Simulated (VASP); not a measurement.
# Sr2Rh (Fm-3m) in VASP: further runs

Sr2Rh is run at these levels: PBEsol; tasks: single point.

Everything below comes from runs of VASP 6.6.1. Logs are shortened: lines on timing, memory, paths and dates and some standing lists are left out, and cuts for length are marked.

### Step 1. The cell of the first run

Symmetry: Fm-3m, No. 225, cubic system. The conventional cell has a = 7.193 Å, b = 7.193 Å, c = 7.193 Å, α = 90.00°, β = 90.00°, γ = 90.00°. Sr (site symmetry -43m) has 4 Rh at 3.11 Å and 6 Sr at 3.60 Å within 4.1 Å. Within 4.1 Å of Rh (site symmetry m-3m) lie 8 Sr at 3.11 Å.

### Step 2. Single point, PBEsol

File INCAR:

```
SYSTEM = Sr2Rh
  PREC = Accurate
  ENCUT = 520
  EDIFF = 1E-6
  ISMEAR = 0
  SIGMA = 0.1
  LREAL = .False.
  LASPH = .True.
  NELM = 100
  ALGO = Fast
  ISIF = 2
  LWAVE = .False.
  LCHARG = .True.
  GGA = PS
  LELF = .True.
  LVHAR = .True.
  NBANDS = 24
```

File KPOINTS:

```
Automatic mesh
0
Gamma
  10 10 10
  0 0 0
```

File POSCAR:

```
Sr2Rh
1.0
    0.0000000000      3.5965054942      3.5965054942
    3.5965054942      0.0000000000      3.5965054942
    3.5965054942      3.5965054942      0.0000000000
Sr Rh
2 1
Direct
    0.7500000000      0.7500000000      0.7500000000
    0.2500000000      0.2500000000      0.2500000000
    0.0000000000      0.0000000000      0.0000000000
```

Potentials or basis: VASP PAW PBE potentials, release 64 (Sr_sv, Rh_pv).

The run is started by

```bash
$ cat potpaw_PBE.64/Sr_sv/POTCAR potpaw_PBE.64/Rh_pv/POTCAR > POTCAR
$ mpirun -np 1 vasp_std > vasp.out
```

OUTCAR:

```text
SYSTEM = Sr2Rh
   PREC = Accurate
   ENCUT = 520
   EDIFF = 1E-6
   ISMEAR = 0
   LREAL = .False.
   LASPH = .True.
   NELM = 100
   ISIF = 2
   GGA = PS

 ion  position               nearest neighbor table
   1  0.750  0.750  0.750-   3 3.11   3 3.11   3 3.11   3 3.11   2 3.60   2 3.60   2 3.60   2 3.60
                             2 3.60   2 3.60
   2  0.250  0.250  0.250-   3 3.11   3 3.11   3 3.11   3 3.11   1 3.60   1 3.60   1 3.60   1 3.60
                             1 3.60   1 3.60
   3  0.000  0.000  0.000-   1 3.11   1 3.11   1 3.11   1 3.11   2 3.11   2 3.11   2 3.11   2 3.11

  LATTYP: Found a face centered cubic cell.
 ALAT       =     7.1930109884

  Lattice vectors:

 A1 = (   0.0000000000,   3.5965054942,   3.5965054942)
 A2 = (   3.5965054942,   0.0000000000,   3.5965054942)
 A3 = (   3.5965054942,   3.5965054942,   0.0000000000)

Analysis of symmetry for initial positions (statically):
=====================================================================
 Subroutine PRICEL returns:
 Original cell was already a primitive cell.

 Routine SETGRP: Setting up the symmetry group for a
 face centered cubic supercell.

 Subroutine GETGRP returns: Found 48 space group operations
 (whereof 48 operations were pure point group operations)
 out of a pool of 48 trial point group operations.

The static configuration has the point symmetry O_h .

Analysis of symmetry for dynamics (positions and initial velocities):
=====================================================================
 Subroutine PRICEL returns:
 Original cell was already a primitive cell.

 Routine SETGRP: Setting up the symmetry group for a
 face centered cubic supercell.

 Subroutine GETGRP returns: Found 48 space group operations
 (whereof 48 operations were pure point group operations)
 out of a pool of 48 trial point group operations.

The dynamic configuration has the point symmetry O_h .

 Subroutine INISYM returns: Found 48 space group operations
 (whereof 48 operations are pure point group operations),
 and found     1 'primitive' translations

----------------------------------------------------------------------------------------

                                     Primitive cell

  volume of cell :      93.0405

  direct lattice vectors                    reciprocal lattice vectors
     0.000000000  3.596505494  3.596505494    -0.139023839  0.139023839  0.139023839
     3.596505494  0.000000000  3.596505494     0.139023839 -0.139023839  0.139023839
     3.596505494  3.596505494  0.000000000     0.139023839  0.139023839 -0.139023839

  length of vectors
     5.086226847  5.086226847  5.086226847     0.240796352  0.240796352  0.240796352

  position of ions in fractional coordinates (direct lattice)
     0.750000000  0.750000000  0.750000000
     0.250000000  0.250000000  0.250000000
     0.000000000  0.000000000  0.000000000

  ion indices of the primitive-cell ions
   primitive index   ion index
                 1           1
                 2           2
                 3           3

----------------------------------------------------------------------------------------

 KPOINTS: Automatic mesh

Automatic generation of k-mesh.
 Grid dimensions read from file:
 generate k-points for:   10   10   10

 Generating k-lattice:

  Cartesian coordinates                     Fractional coordinates (reciprocal lattice)
    -0.013902384  0.013902384  0.013902384     0.100000000  0.000000000  0.000000000
     0.013902384 -0.013902384  0.013902384     0.000000000  0.100000000  0.000000000
     0.013902384  0.013902384 -0.013902384     0.000000000  0.000000000  0.100000000

  Length of vectors
     0.024079635  0.024079635  0.024079635

  Shift w.r.t. Gamma in fractional coordinates (k-lattice)
     0.000000000  0.000000000  0.000000000

 Subroutine IBZKPT returns following result:
 ===========================================

 Found     47 irreducible k-points:

 Following reciprocal coordinates:
            Coordinates               Weight
  0.000000  0.000000  0.000000      1.000000
  0.100000  0.000000  0.000000      8.000000
  0.200000  0.000000  0.000000      8.000000
  0.300000  0.000000  0.000000      8.000000
  0.400000  0.000000  0.000000      8.000000
  0.500000  0.000000  0.000000      4.000000
[... 16 lines left out ...]
  0.300000  0.300000  0.000000      6.000000
  0.400000  0.300000  0.000000     24.000000
 [... further k-points ...]
   k-points           NKPTS =     47   k-points in BZ     NKDIM =     47   number of bands    NBANDS=     24
   number of dos      NEDOS =    301   number of ions     NIONS =      3
   total plane-waves  NPLWV =  64000
   dimension x,y,z NGX =    40 NGY =   40 NGZ =   40
   dimension x,y,z NGXF=    80 NGYF=   80 NGZF=   80
   ions per type =               2   1
   NGX,Y,Z   is equivalent  to a cutoff of  13.07, 13.07, 13.07 a.u.
   NGXF,Y,Z  is equivalent  to a cutoff of  26.15, 26.15, 26.15 a.u.
 SYSTEM =  Sr2Rh
   PREC   = accura    normal or accurate (medium, high low for compatibility)
   ISTART =      0    job   : 0-new  1-cont  2-samecut
   ICHARG =      2    charge: 1-file 2-atom 10-const
   ISPIN  =      1    spin polarized calculation?
   LNONCOLLINEAR =      F non collinear calculations
   LSORBIT =      F    spin-orbit coupling
   LASPH  =      T    aspherical Exc in radial PAW
   ENCUT  =  520.0 eV  38.22 Ry    6.18 a.u.   9.46  9.46  9.46*2*pi/ulx,y,z
   NELM   =    100;   NELMIN=  2; NELMDL= -5     # of ELM steps
   EDIFF  = 0.1E-05   stopping-criterion for ELM
   LREAL  =      F    real-space projection
   EDIFFG = 0.1E-04   stopping-criterion for IOM
   NSW    =      0    number of steps for IOM
   IBRION =     -1    ionic relax: 0-MD 1-quasi-New 2-CG
   NFREE  =      0    steps in history (QN), initial steepest desc. (CG)
   ISIF   =      2    stress and relaxation
   ISYM   =      2    0-nonsym 1-usesym 2-fastsym
   POTIM  = 0.5000    time-step for ionic-motion
   TEBEG  =    0.0;   TEEND  =   0.0 temperature during run
   PSTRESS=    0.0 pullay stress
   NELECT =      35.0000    total number of electrons
   NUPDOWN=      -1.0000    fix difference up-down
   EMIN   =  10.00;   EMAX   =-10.00  energy-range for DOS
   EFERMI =   0.00;   METHOD = LEGACY
   ISMEAR =     0;   SIGMA  =   0.10  broadening in eV -4-tet -1-fermi 0-gaus
   EFERMI_NEDOS =   21; number of points for ismear=-14 and -15
   IALGO  =     68    algorithm
   IMIX   =      4    mixing-type and parameters
     AMIX     =   0.40;   BMIX     =  1.00
     AMIX_MAG =   1.60;   BMIX_MAG =  1.00
  volume/ion in A,a.u.               =      31.01       209.29
  Fermi-wavevector in a.u.,A,eV,Ry     =   1.181789  2.233258 19.002255  1.396626
  Thomas-Fermi vector in A             =   2.318056
   LORBIT       =      0    0 simple, 1 ext, 2 COOP (PROOUT), +10 PAW based schemes
   GGA     = PS    functional components
   LHFCALC =     F    Hartree Fock is set to
   AEXX    =    0.0000 exact exchange contribution
   IVDW    =     0    specifies the selected vdW correction
   LEPSILON=     F    determine dielectric tensor
   LRPA    =     F    only Hartree local field effects (RPA)
 non-spin polarized calculation
 RMM-DIIS sequential band-by-band and
 Gauss-broadening in eV      SIGMA  =   0.10
  energy-cutoff  :      520.00
  volume of cell :       93.04
 maximum number of plane-waves:      2533
 NGX is ok and might be reduce to    40
   NGX = 19   NGY = 19   NGZ = 19

 number of electron      35.0000002 magnetization

 Free energy of the ion-electron system (eV)
  ---------------------------------------------------
  ext. energy  EPLUGINS =         0.00000000
  ---------------------------------------------------
  free energy    TOTEN  =       -11.97816871 eV

  energy without entropy =      -11.96383985  energy(sigma->0) =      -11.97100428

 E-fermi :   3.2089     XC(G=0):  -9.3067

 val. band max:        3.1908903004   @ k =   0.5000   0.3000   0.1000
 cond. band min:       3.2166403543   @ k =   0.3000   0.2000   0.0000
 fundamental gap:      0.0257500539
 Fermi energy:         3.2088661228

 k-point     1 :       0.0000    0.0000    0.0000
  band No.  band energies     occupation
      1     -41.7019      2.00000
      2     -41.7019      2.00000
      3     -41.7019      2.00000
      4     -31.9280      2.00000
      5     -31.7966      2.00000
      6     -14.1749      2.00000
[... 16 lines left out ...]
     23       8.2303      0.00000
     24      10.1729      0.00000

 k-point     2 :       0.1000    0.0000    0.0000
  band No.  band energies     occupation
      1     -41.7019      2.00000
      2     -41.7019      2.00000
      3     -41.7019      2.00000
      4     -31.9246      2.00000
      5     -31.7998      2.00000
      6     -14.1663      2.00000
[... 16 lines left out ...]
     23       8.5434      0.00000
     24       9.6212      0.00000

 k-point     3 :       0.2000    0.0000    0.0000
  band No.  band energies     occupation
      1     -41.7021      2.00000
      2     -41.7019      2.00000
      3     -41.7019      2.00000
      4     -31.9147      2.00000
      5     -31.8089      2.00000
      6     -14.1417      2.00000
[... 16 lines left out ...]
     23       8.5775      0.00000
     24       9.2693      0.00000

 k-point     4 :       0.3000    0.0000    0.0000
  band No.  band energies     occupation
      1     -41.7022      2.00000
      2     -41.7019      2.00000
      3     -41.7019      2.00000
      4     -31.8996      2.00000
      5     -31.8231      2.00000
      6     -14.1047      2.00000
[... 16 lines left out ...]
     23       7.6639      0.00000
     24       8.4406      0.00000

 k-point     5 :       0.4000    0.0000    0.0000
  band No.  band energies     occupation
      1     -41.7024      2.00000
      2     -41.7019      2.00000
      3     -41.7019      2.00000
      4     -31.8811      2.00000
      5     -31.8409      2.00000
      6     -14.0584      2.00000
[... 16 lines left out ...]
     23       6.9988      0.00000
     24       7.7243      0.00000

 k-point     6 :       0.5000    0.0000    0.0000
  band No.  band energies     occupation
      1     -41.7024      2.00000
      2     -41.7019      2.00000
      3     -41.7019      2.00000
      4     -31.8618      2.00000
      5     -31.8599      2.00000
      6     -14.0124      2.00000
[... 16 lines left out ...]
     23       6.7479      0.00000
     24       7.3049      0.00000
[... 379 lines left out ...]
 k-point    21 :      -0.3000    0.2000    0.0000
  band No.  band energies     occupation
      1     -41.7023      2.00000
      2     -41.7021      2.00000
      3     -41.7019      2.00000
      4     -31.8813      2.00000
      5     -31.8402      2.00000
      6     -14.2346      2.00000
[... 16 lines left out ...]
     23       6.8709      0.00000
     24       7.2013      0.00000

 k-point    22 :      -0.2000    0.2000    0.0000
  band No.  band energies     occupation
      1     -41.7022      2.00000
      2     -41.7020      2.00000
      3     -41.7019      2.00000
      4     -31.8962      2.00000
      5     -31.8261      2.00000
      6     -14.2224      2.00000
[... 16 lines left out ...]
     23       7.2970      0.00000
     24       7.9075      0.00000

 k-point    23 :       0.3000    0.3000    0.0000
  band No.  band energies     occupation
      1     -41.7023      2.00000
      2     -41.7019      2.00000
      3     -41.7019      2.00000
      4     -31.8971      2.00000
      5     -31.8247      2.00000
      6     -14.2144      2.00000
[... 16 lines left out ...]
     23       7.1819      0.00000
     24       7.9775      0.00000

 k-point    24 :       0.4000    0.3000    0.0000
  band No.  band energies     occupation
      1     -41.7024      2.00000
      2     -41.7020      2.00000
      3     -41.7020      2.00000
      4     -31.8884      2.00000
      5     -31.8327      2.00000
      6     -14.2220      2.00000
[... 16 lines left out ...]
     23       6.8973      0.00000
     24       7.6525      0.00000

 [... further k-points ...]

------------------------ aborting loop because EDIFF is reached ----------------------------------------

  FORCE on cell =-STRESS in cart. coord.  units (eV):
  Direction    XX          YY          ZZ          XY          YZ          ZX
  --------------------------------------------------------------------------------------
  -------------------------------------------------------------------------------------
  Total        0.1166210      0.1166210      0.1166210      0.0000000      0.0000000     -0.0000000
  in kB        2.0082379      2.0082379      2.0082379      0.0000000      0.0000000     -0.0000000
  external PRESSURE =       2.0082379 kB  Pullay stress =       0.0000000 kB

 VOLUME and BASIS-vectors are now :
 -----------------------------------------------------------------------------
  energy-cutoff  :      520.00
  volume of cell :       93.04
      direct lattice vectors                 reciprocal lattice vectors
     0.000000000  3.596505494  3.596505494    -0.139023839  0.139023839  0.139023839
     3.596505494  0.000000000  3.596505494     0.139023839 -0.139023839  0.139023839
     3.596505494  3.596505494  0.000000000     0.139023839  0.139023839 -0.139023839

 POSITION                                       TOTAL-FORCE (eV/Angst)
 -----------------------------------------------------------------------------------
      5.39476      5.39476      5.39476        -0.000000     -0.000000     -0.000000
      1.79825      1.79825      1.79825         0.000000      0.000000      0.000000
      0.00000      0.00000      0.00000         0.000000     -0.000000      0.000000
 -----------------------------------------------------------------------------------
    total drift:                               -0.000000      0.000000      0.000000

  FREE ENERGIE OF THE ION-ELECTRON SYSTEM (eV)
  ---------------------------------------------------
  free  energy   TOTEN  =       -11.9781687149 eV

  energy  without entropy=      -11.9638398525  energy(sigma->0) =      -11.97100428
```

Wall time 2.3 min (1 thread of Intel Xeon Platinum 8488C (Sapphire Rapids), shared host); peak memory 0.3 GiB.

What came out:

```yaml
Free_energy: -11.9782 eV
Pressure: 0.2 GPa
Band_gap_on_the_k_mesh: zero (an odd number of electrons rules out a gap without spin polarisation)
```

Caveat: the PAW data sets were made with another functional, which shifts forces and pressure a little.

[end of part 1 of 2]

The gap in the log of VASP goes by the Fermi energy; the results here count the filled bands.